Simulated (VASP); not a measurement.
# Band-edge properties of CsH (Pm-3m), part 5 of 6

The runs below take CsH at its given cell and follow the band edges through several levels. The start is a computed cell from the Materials Project.

VASP 6.6.1, plane waves and PAW; the level of theory is named at each step.

So far, least gap on mesh and path (eV): step 3 (bands on a dense mesh, LDA) 2.27; step 5 (bands with spin-orbit coupling, LDA, spin-orbit coupling) 2.27; step 8 (bands on the mesh of the strain series, LDA) 2.27; step 10 (bands of the strained cell, strain hydrostatic -0.5 %, LDA) 2.30.

## 11. Strained cell, atoms relaxed, strain hydrostatic 0.5 %

Level of this step: LDA; plane waves and PAW (Cs_sv, H) (VASP).

INCAR

```
SYSTEM = CsH
PREC = Accurate
ENCUT = 400
EDIFF = 1E-06
NELM = 100
ISMEAR = 0
SIGMA = 0.02
LREAL = .FALSE.
ALGO = Normal
GGA = CA
NBANDS = 11
LORBIT = 11
LWAVE = .FALSE.
LCHARG = .FALSE.
KPAR = 4
IBRION = 2
NSW = 30
ISIF = 2
EDIFFG = -0.003
```

POSCAR

```
CsH
1.0
    3.8375010450      0.0000000000      0.0000000000
    0.0000000000      3.8375010450      0.0000000000
    0.0000000000      0.0000000000      3.8375010450
Cs H
1 1
Direct
    0.0000000000      0.0000000000      0.0000000000
    0.5000000000      0.5000000000      0.5000000000
```

KPOINTS

```
Automatic mesh
0
Gamma
8 8 8
0 0 0
```

PAW data sets: Cs_sv and H (LDA family, release 64).

On the command line:

```sh
$ mpirun -np 4 vasp_std
```

What it wrote:

```text
[... set-up lines as in an earlier step ...]
 entering main loop
       N       E                     dE             d eps       ncg     rms          rms(c)
DAV:   1     0.364527036766E+02    0.36453E+02   -0.38175E+03   778   0.634E+02
DAV:   2    -0.295979311804E+01   -0.39412E+02   -0.37533E+02   954   0.108E+02
DAV:   3    -0.556866575907E+01   -0.26089E+01   -0.26046E+01   920   0.304E+01
DAV:   4    -0.558623407181E+01   -0.17568E-01   -0.17567E-01   852   0.300E+00
[...]
DAV:  11    -0.489358403274E+01   -0.11250E-05   -0.20605E-05   824   0.171E-02    0.674E-03
DAV:  12    -0.489358264311E+01    0.13896E-05   -0.50919E-06   890   0.864E-03    0.266E-03
DAV:  13    -0.489358267963E+01   -0.36517E-07   -0.35015E-07   445   0.266E-03
   1 F= -.48935827E+01 E0= -.48935827E+01  d E =-.489358E+01
[...]
reached required accuracy - stopping structural energy minimisation
```

It took 4.2 s on 4 MPI ranks of AMD EPYC 7R43, shared host; peak memory 0.44 GiB.

From OUTCAR (step 11):

```text
  Total       -0.7448415     -0.7448415     -0.7448415      0.0000000     -0.0000000      0.0000000
  in kB      -21.1168410    -21.1168410    -21.1168410      0.0000000     -0.0000000      0.0000000
  external PRESSURE =     -21.1168410 kB  Pullay stress =       0.0000000 kB

 POSITION                                       TOTAL-FORCE (eV/Angst)
 -----------------------------------------------------------------------------------
      0.00000      0.00000      0.00000         0.000000      0.000000      0.000000
      1.91875      1.91875      1.91875         0.000000      0.000000      0.000000
 -----------------------------------------------------------------------------------
    total drift:                                0.000000      0.000000      0.000000

  FREE ENERGIE OF THE ION-ELECTRON SYSTEM (eV)
  ---------------------------------------------------
  free  energy   TOTEN  =        -4.8935826796 eV

  energy  without entropy=       -4.8935826796  energy(sigma->0) =       -4.89358268

[... 2 parts as in an earlier step ...]

[... 2 further parts left out ...]
[key lines of the parts left out:]
E-fermi :   0.7794
```

The forces vanish from the start, and no atom moves.

## 12. Bands of the strained cell, strain hydrostatic 0.5 %

Edit INCAR of step 11 so:

```diff
@@ -10,3 +10,3 @@
 GGA = CA
-NBANDS = 11
+NBANDS = 17
 LORBIT = 11
@@ -15,5 +15,2 @@
 KPAR = 4
-IBRION = 2
-NSW = 30
 ISIF = 2
-EDIFFG = -0.003
```

POSCAR is that of step 11.

KPOINTS is that of step 11.

KPOINTS_OPT

```
Line mode
16
Line-mode
Reciprocal
  0.00000000   0.00000000   0.00000000 GAMMA
  0.00000000   0.50000000   0.00000000 X

  0.00000000   0.50000000   0.00000000 X
  0.50000000   0.50000000   0.00000000 M

  0.50000000   0.50000000   0.00000000 M
  0.00000000   0.00000000   0.00000000 GAMMA

  0.00000000   0.00000000   0.00000000 GAMMA
  0.50000000   0.50000000   0.50000000 R

  0.50000000   0.50000000   0.50000000 R
  0.00000000   0.50000000   0.00000000 X

  0.50000000   0.50000000   0.00000000 M
  0.50000000   0.50000000   0.50000000 R
```

On the command line:

```sh
$ mpirun -np 4 vasp_std
```

What it wrote:

```text
[... set-up lines as in an earlier step ...]
 entering main loop
       N       E                     dE             d eps       ncg     rms          rms(c)
DAV:   1     0.322886719607E+02    0.32289E+02   -0.36259E+03  1190   0.413E+02
DAV:   2    -0.346417195467E+01   -0.35753E+02   -0.33944E+02  1609   0.847E+01
DAV:   3    -0.557630092313E+01   -0.21121E+01   -0.21066E+01  1408   0.199E+01
DAV:   4    -0.558627080890E+01   -0.99699E-02   -0.99694E-02  1453   0.157E+00
[...]
DAV:  11    -0.489358412198E+01   -0.18944E-05   -0.96468E-06  1311   0.756E-03    0.547E-03
DAV:  12    -0.489358262121E+01    0.15008E-05   -0.29864E-06  1296   0.444E-03    0.263E-03
DAV:  13    -0.489358266939E+01   -0.48174E-07   -0.23344E-07   702   0.170E-03
   1 F= -.48935827E+01 E0= -.48935827E+01  d E =-.693710E-29
 Start KPOINTS_OPT (optional k-point list driver)
k-point batch [1-35\96]
       N       E                     dE             ncg
DAV:   1    -0.165626701324E+04   -0.85623E+04     1190
DAV:   2    -0.306172213728E+04   -0.14055E+04     1660
DAV:   3    -0.313982729785E+04   -0.78105E+02     1369
DAV:   4    -0.314021425622E+04   -0.38696E+00     1486
DAV:   5    -0.314021554007E+04   -0.12839E-02     1353
DAV:   6    -0.314021554741E+04   -0.73397E-05     1499
DAV:   7    -0.314021554747E+04   -0.61347E-07     1032
[...]
k-point batch [71-96\96]
       N       E                     dE             ncg
DAV:   1     0.180242310262E+04   -0.90963E+04      884
DAV:   2     0.908038309307E+03   -0.89438E+03     1243
DAV:   3     0.862744862119E+03   -0.45293E+02     1079
DAV:   4     0.862530724321E+03   -0.21414E+00     1012
DAV:   5     0.862530016826E+03   -0.70750E-03     1045
DAV:   6     0.862530013089E+03   -0.37367E-05     1023
DAV:   7     0.862530013057E+03   -0.31341E-07      823
```

Elapsed: 12 s, on 4 MPI ranks; peak memory 0.52 GiB; 45 s of CPU time.

OUTCAR, selected parts (step 12):

```text
  Total       -0.7454401     -0.7454401     -0.7454401      0.0000000      0.0000000     -0.0000000
  in kB      -21.1338095    -21.1338095    -21.1338095      0.0000000      0.0000000     -0.0000000
  external PRESSURE =     -21.1338095 kB  Pullay stress =       0.0000000 kB

 POSITION                                       TOTAL-FORCE (eV/Angst)
 -----------------------------------------------------------------------------------
      0.00000      0.00000      0.00000         0.000000      0.000000      0.000000
      1.91875      1.91875      1.91875         0.000000      0.000000      0.000000
 -----------------------------------------------------------------------------------
    total drift:                               -0.000000      0.000000      0.000000

  FREE ENERGIE OF THE ION-ELECTRON SYSTEM (eV)
  ---------------------------------------------------
  free  energy   TOTEN  =        -4.8935826694 eV

  energy  without entropy=       -4.8935826694  energy(sigma->0) =       -4.89358267

[... 2 parts as in an earlier step ...]

[... 1 further part left out ...]
[key lines of the parts left out:]
E-fermi :   0.7669
```

The run ends at a pressure of -2.11 GPa.

## 13. Strained cell, atoms relaxed, strain along x -0.5 %

Edit INCAR of step 12 so:

```diff
@@ -10,3 +10,3 @@
 GGA = CA
-NBANDS = 17
+NBANDS = 11
 LORBIT = 11
@@ -15,2 +15,5 @@
 KPAR = 4
+IBRION = 2
+NSW = 30
 ISIF = 2
+EDIFFG = -0.003
```

POSCAR

```
CsH
1.0
    3.7993169550      0.0000000000      0.0000000000
    0.0000000000      3.8184090000      0.0000000000
    0.0000000000      0.0000000000      3.8184090000
Cs H
1 1
Direct
    0.0000000000      0.0000000000      0.0000000000
    0.5000000000      0.5000000000      0.5000000000
```

KPOINTS is that of step 12.

On the command line:

```sh
$ mpirun -np 4 vasp_std
```

What it wrote:

```text
[... set-up lines as in an earlier step ...]
 entering main loop
       N       E                     dE             d eps       ncg     rms          rms(c)
DAV:   1     0.340607573375E+02    0.34061E+02   -0.36790E+03  1650   0.627E+02
DAV:   2    -0.324011220191E+01   -0.37301E+02   -0.36020E+02  2017   0.110E+02
DAV:   3    -0.558581679290E+01   -0.23457E+01   -0.23423E+01  2002   0.291E+01
DAV:   4    -0.560077646113E+01   -0.14960E-01   -0.14958E-01  1874   0.269E+00
[...]
DAV:  11    -0.490666425043E+01   -0.50860E-07   -0.24008E-05  1803   0.181E-02    0.673E-03
DAV:  12    -0.490666305012E+01    0.12003E-05   -0.49362E-06  1907   0.873E-03    0.284E-03
DAV:  13    -0.490666306312E+01   -0.13002E-07   -0.29891E-07   941   0.267E-03
   1 F= -.49066631E+01 E0= -.49066631E+01  d E =-.490666E+01
[...]
reached required accuracy - stopping structural energy minimisation
```

Run time: 7.4 s. Hardware: 4 MPI ranks; peak memory 0.49 GiB; 27 s of CPU time.

From OUTCAR (step 13):

```text
  Total       -0.6246399     -0.6901725     -0.6901725      0.0000000      0.0000000      0.0000000
  in kB      -18.0663281    -19.9617148    -19.9617148      0.0000000      0.0000000      0.0000000
  external PRESSURE =     -19.3299192 kB  Pullay stress =       0.0000000 kB

 POSITION                                       TOTAL-FORCE (eV/Angst)
 -----------------------------------------------------------------------------------
      0.00000      0.00000      0.00000         0.000000      0.000000      0.000000
      1.89966      1.90920      1.90920         0.000000      0.000000      0.000000
 -----------------------------------------------------------------------------------
    total drift:                               -0.000000      0.000000     -0.000000

  FREE ENERGIE OF THE ION-ELECTRON SYSTEM (eV)
  ---------------------------------------------------
  free  energy   TOTEN  =        -4.9066630631 eV

  energy  without entropy=       -4.9066630631  energy(sigma->0) =       -4.90666306

[... 1 part as in an earlier step ...]

[... 3 further parts left out ...]
[key lines of the parts left out:]
E-fermi :   0.7969
```

The run keeps the 16 symmetry operations of its start, so it cannot find a distortion of lower symmetry.

The forces vanish from the start, and no atom moves.

## 14. Bands of the strained cell, strain along x -0.5 %

Edit INCAR of step 13 so:

```diff
@@ -10,3 +10,3 @@
 GGA = CA
-NBANDS = 11
+NBANDS = 17
 LORBIT = 11
@@ -15,5 +15,2 @@
 KPAR = 4
-IBRION = 2
-NSW = 30
 ISIF = 2
-EDIFFG = -0.003
```

POSCAR is that of step 13.

KPOINTS is that of step 13.

KPOINTS_OPT

```
Line mode
16
Line-mode
Reciprocal
  0.00000000   0.00000000   0.00000000 GAMMA
  0.00000000   0.00000000   0.50000000 X

  0.00000000   0.00000000   0.50000000 X
  0.00000000   0.50000000   0.50000000 M

  0.00000000   0.50000000   0.50000000 M
  0.00000000   0.00000000   0.00000000 GAMMA

  0.00000000   0.00000000   0.00000000 GAMMA
  0.50000000   0.00000000   0.00000000 Z

  0.50000000   0.00000000   0.00000000 Z
  0.50000000   0.00000000   0.50000000 R

  0.50000000   0.00000000   0.50000000 R
  0.50000000   0.50000000   0.50000000 A

  0.50000000   0.50000000   0.50000000 A
  0.50000000   0.00000000   0.00000000 Z

  0.00000000   0.00000000   0.50000000 X
  0.50000000   0.00000000   0.50000000 R

  0.00000000   0.50000000   0.50000000 M
  0.50000000   0.50000000   0.50000000 A
```

On the command line:

```sh
$ mpirun -np 4 vasp_std
```

What it wrote:

```text
[... set-up lines as in an earlier step ...]
 entering main loop
       N       E                     dE             d eps       ncg     rms          rms(c)
DAV:   1     0.333788919667E+02    0.33379E+02   -0.36387E+03  2550   0.416E+02
DAV:   2    -0.350734254091E+01   -0.36886E+02   -0.34817E+02  3482   0.869E+01
DAV:   3    -0.559102602306E+01   -0.20837E+01   -0.20789E+01  3050   0.199E+01
DAV:   4    -0.560079679948E+01   -0.97708E-02   -0.97700E-02  3227   0.154E+00
[...]
DAV:  11    -0.490666437336E+01   -0.13265E-05   -0.11293E-05  2871   0.799E-03    0.546E-03
DAV:  12    -0.490666300223E+01    0.13711E-05   -0.27570E-06  2853   0.430E-03    0.284E-03
DAV:  13    -0.490666305319E+01   -0.50952E-07   -0.22167E-07  1482   0.177E-03
   1 F= -.49066631E+01 E0= -.49066631E+01  d E =-.417181E-27
 Start KPOINTS_OPT (optional k-point list driver)
k-point batch [1-75\144]
       N       E                     dE             ncg
DAV:   1    -0.340468654346E+04   -0.16046E+05     2550
DAV:   2    -0.646505233961E+04   -0.30604E+04     3431
DAV:   3    -0.664151867467E+04   -0.17647E+03     2840
DAV:   4    -0.664239895028E+04   -0.88028E+00     3162
DAV:   5    -0.664240185889E+04   -0.29086E-02     3048
DAV:   6    -0.664240187587E+04   -0.16984E-04     3122
DAV:   7    -0.664240187602E+04   -0.14450E-06     2425
k-point batch [76-144\144]
       N       E                     dE             ncg
DAV:   1    -0.202773825941E+04   -0.24858E+05     2346
DAV:   2    -0.447803826101E+04   -0.24503E+04     3408
DAV:   3    -0.460406144116E+04   -0.12602E+03     2715
DAV:   4    -0.460462201293E+04   -0.56057E+00     2835
DAV:   5    -0.460462384784E+04   -0.18349E-02     2641
DAV:   6    -0.460462385753E+04   -0.96898E-05     2844
DAV:   7    -0.460462385761E+04   -0.80660E-07     1984
```

Run time: 21 s. Hardware: 4 MPI ranks; peak memory 0.67 GiB.

From OUTCAR (step 14):

```text
  Total       -0.6253034     -0.6908326     -0.6908326      0.0000000      0.0000000      0.0000000
  in kB      -18.0855173    -19.9808068    -19.9808068      0.0000000      0.0000000      0.0000000
  external PRESSURE =     -19.3490436 kB  Pullay stress =       0.0000000 kB

 POSITION                                       TOTAL-FORCE (eV/Angst)
 -----------------------------------------------------------------------------------
      0.00000      0.00000      0.00000         0.000000      0.000000      0.000000
      1.89966      1.90920      1.90920         0.000000      0.000000      0.000000
 -----------------------------------------------------------------------------------
    total drift:                                0.000000      0.000000      0.000000

  FREE ENERGIE OF THE ION-ELECTRON SYSTEM (eV)
  ---------------------------------------------------
  free  energy   TOTEN  =        -4.9066630532 eV

  energy  without entropy=       -4.9066630532  energy(sigma->0) =       -4.90666305

[... 1 part as in an earlier step ...]

[... 2 further parts left out ...]
[key lines of the parts left out:]
E-fermi :   0.8377
```

Within 0.02 Å the cell has space group Pm-3m; at a tight tolerance a small distortion makes it P4/mmm.

Electronic bands along the path, in eV, zero at the valence-band top; v1 is the highest filled band, c1 the lowest empty one:

| point | v4 | v3 | v2 | v1 | c1 | c2 | c3 | c4 |
| --- | --- | --- | --- | --- | --- | --- | --- | --- |
| Γ | -7.93 | -7.93 | -7.91 | -2.14 | 3.05 | 3.05 | 7.00 | 9.27 |
| 0.47 of the way | -8.72 | -7.86 | -7.84 | -1.39 | 3.36 | 3.54 | 6.59 | 7.08 |
| X | -9.50 | -7.77 | -7.75 | -0.28 | 2.27 | 3.85 | 5.86 | 5.92 |
| 0.47 of the way | -9.36 | -8.46 | -7.69 | -0.75 | 3.18 | 5.10 | 5.38 | 6.27 |
| M | -9.18 | -9.18 | -7.60 | -1.36 | 4.09 | 6.25 | 6.54 | 6.54 |
| 0.53 of the way | -8.67 | -8.55 | -7.77 | -1.01 | 3.35 | 4.82 | 5.54 | 7.16 |
| Γ | -7.93 | -7.93 | -7.91 | -2.14 | 3.05 | 3.05 | 7.00 | 9.27 |
| 0.47 of the way | -8.72 | -7.86 | -7.86 | -1.39 | 3.36 | 3.58 | 6.60 | 7.08 |
| Z | -9.53 | -7.76 | -7.76 | -0.27 | 2.29 | 3.87 | 5.84 | 5.84 |
| 0.47 of the way | -9.39 | -8.45 | -7.70 | -0.74 | 3.20 | 5.13 | 5.35 | 6.19 |
| R | -9.20 | -9.17 | -7.62 | -1.35 | 4.11 | 6.19 | 6.55 | 6.56 |
| 0.47 of the way | -9.10 | -9.06 | -8.26 | -0.92 | 3.76 | 3.79 | 4.38 | 6.18 |
| A | -8.97 | -8.93 | -8.93 | 0.00 | 2.42 | 2.42 | 2.46 | 11.28 |
| 0.47 of the way | -9.21 | -8.52 | -8.46 | -0.76 | 3.43 | 4.07 | 5.76 | 6.50 |
| Z | -9.53 | -7.76 | -7.76 | -0.27 | 2.29 | 3.87 | 5.84 | 5.84 |
| jump to X | -9.50 | -7.77 | -7.75 | -0.28 | 2.27 | 3.85 | 5.86 | 5.92 |
| 0.53 of the way | -9.33 | -8.62 | -7.69 | -0.85 | 3.35 | 5.37 | 5.51 | 6.31 |
| R | -9.20 | -9.17 | -7.62 | -1.35 | 4.11 | 6.19 | 6.55 | 6.56 |
| jump to M | -9.18 | -9.18 | -7.60 | -1.36 | 4.09 | 6.25 | 6.54 | 6.54 |
| 0.47 of the way | -9.07 | -9.07 | -8.27 | -0.92 | 3.77 | 3.77 | 4.43 | 6.19 |
| A | -8.97 | -8.93 | -8.93 | 0.00 | 2.42 | 2.42 | 2.46 | 11.28 |

Of the projections kept (Cs, H), the largest for each band there; the rest of the weight can lie on other orbitals:

| point | v4 | v3 | v2 | v1 | c1 | c2 | c3 | c4 |
| --- | --- | --- | --- | --- | --- | --- | --- | --- |
| Γ | Cs 1.00 | Cs 1.00 | Cs 1.00 | H 0.75 | Cs 1.00 | Cs 1.00 | H 0.71 | Cs 1.00 |
| X | Cs 0.99 | Cs 1.00 | Cs 1.00 | H 0.73 | Cs 0.98 | Cs 1.00 | Cs 0.99 | Cs 0.99 |
| M | Cs 1.00 | Cs 1.00 | Cs 1.00 | H 0.79 | Cs 1.00 | Cs 0.53 | Cs 0.95 | Cs 0.95 |
| Γ | Cs 1.00 | Cs 1.00 | Cs 1.00 | H 0.75 | Cs 1.00 | Cs 1.00 | H 0.71 | Cs 1.00 |
| Z | Cs 0.99 | Cs 1.00 | Cs 1.00 | H 0.73 | Cs 0.98 | Cs 1.00 | Cs 0.99 | Cs 0.99 |
| R | Cs 1.00 | Cs 1.00 | Cs 1.00 | H 0.79 | Cs 1.00 | Cs 0.53 | Cs 0.95 | Cs 0.95 |

The electronic bands as a text plot (rows in eV, shown from -8.0 to 6.8 only):

```
    6.5 | +++    ++++++    + +++     +++         +++    ++++  +
    5.9 |    ++++ ++ +++ ++     +++++++++ +      +  ++++ ++ ++
    5.3 |       +++     +          +++   +      + + +  +++  +
    4.6 |       +       +           +    ++        +   +    ++
    4.0 |    +++   +++   +       +++  +++ +    ++++ +++   ++ ++
    3.4 | +++    ++   ++++++ ++++    +     +   +++ +    ++    +
    2.8 |+   +  +           +   +  ++      ++ ++    +  +       ++
    2.2 |     ++                 ++          +       ++         +
    1.6 |
    0.9 |
    0.3 |
   -0.3 |    ****                ***       *****   *****       **
   -0.9 |   *    **   ***      **   ***  **     ***     **   **
   -1.5 |  *       ***   **   *        **                 ***
   -2.1 |**                ***
   -2.8 |
   -3.4 |
   -4.0 |
   -4.6 |
   -5.2 |
   -5.8 |
   -6.5 |
   -7.1 |
   -7.7 |*********************************         **********
         Γ    X     M       Γ     Z    R     A      Z|X   R|M   A
```

## 15. Strained cell, atoms relaxed, strain along x 0.5 %

Edit INCAR of step 14 so:

```diff
@@ -10,3 +10,3 @@
 GGA = CA
-NBANDS = 17
+NBANDS = 11
 LORBIT = 11
@@ -15,2 +15,5 @@
 KPAR = 4
+IBRION = 2
+NSW = 30
 ISIF = 2
+EDIFFG = -0.003
```

Edit POSCAR of step 14 so:

```diff
@@ -2,3 +2,3 @@
 1.0
-    3.7993169550      0.0000000000      0.0000000000
+    3.8375010450      0.0000000000      0.0000000000
     0.0000000000      3.8184090000      0.0000000000
```

KPOINTS is that of step 14.

On the command line:

```sh
$ mpirun -np 4 vasp_std
```

What it wrote:

```text
[... set-up lines as in an earlier step ...]
 entering main loop
       N       E                     dE             d eps       ncg     rms          rms(c)
DAV:   1     0.375046561963E+02    0.37505E+02   -0.37236E+03  1650   0.631E+02
DAV:   2    -0.289595357123E+01   -0.40401E+02   -0.38796E+02  2044   0.111E+02
DAV:   3    -0.557668491927E+01   -0.26807E+01   -0.26770E+01  2006   0.311E+01
DAV:   4    -0.559358540113E+01   -0.16900E-01   -0.16899E-01  1826   0.296E+00
[...]
DAV:  11    -0.490024654633E+01   -0.68228E-06   -0.21588E-05  1803   0.173E-02    0.671E-03
DAV:  12    -0.490024525941E+01    0.12869E-05   -0.48931E-06  1901   0.857E-03    0.273E-03
DAV:  13    -0.490024528808E+01   -0.28672E-07   -0.31949E-07   957   0.264E-03
   1 F= -.49002453E+01 E0= -.49002453E+01  d E =-.490025E+01
[...]
reached required accuracy - stopping structural energy minimisation
```

Run time: 7.6 s. Hardware: 4 MPI ranks; peak memory 0.49 GiB; 28 s of CPU time.

OUTCAR, selected parts (step 15):

```text
  Total       -0.7500379     -0.6857347     -0.6857347     -0.0000000      0.0000000      0.0000000
  in kB      -21.4773355    -19.6360117    -19.6360117     -0.0000000      0.0000000      0.0000000
  external PRESSURE =     -20.2497863 kB  Pullay stress =       0.0000000 kB

 POSITION                                       TOTAL-FORCE (eV/Angst)
 -----------------------------------------------------------------------------------
      0.00000      0.00000      0.00000         0.000000      0.000000      0.000000
      1.91875      1.90920      1.90920         0.000000      0.000000      0.000000
 -----------------------------------------------------------------------------------
    total drift:                                0.000000      0.000000      0.000000

  FREE ENERGIE OF THE ION-ELECTRON SYSTEM (eV)
  ---------------------------------------------------
  free  energy   TOTEN  =        -4.9002452881 eV

  energy  without entropy=       -4.9002452881  energy(sigma->0) =       -4.90024529

[... 2 parts as in an earlier step ...]

[... 2 further parts left out ...]
[key lines of the parts left out:]
E-fermi :   0.7873
```

The forces vanish from the start, and no atom moves.

[end of part 5 of 6]

[Lines on the potential files, build, host, timing and source positions are cut from VASP's logs without a mark.]

[Logs are printed without paths, hosts, clocks, repeated set-up lines and the standing remarks that a program may print on its own settings, such as how far it seeks lower states.]

[Hosts, paths, dates, database ids (printed as entryN), source tags and the programs' standing remarks are cut or masked in the printed files.]

[In band tables of VASP the shares of atoms and orbitals are scaled to a sum of 1 inside the atoms' spheres.]

[Gaps and slopes under strain along one axis are those of the sampled path and mesh points; where strain splits equal valleys, another of them can be the edge.]
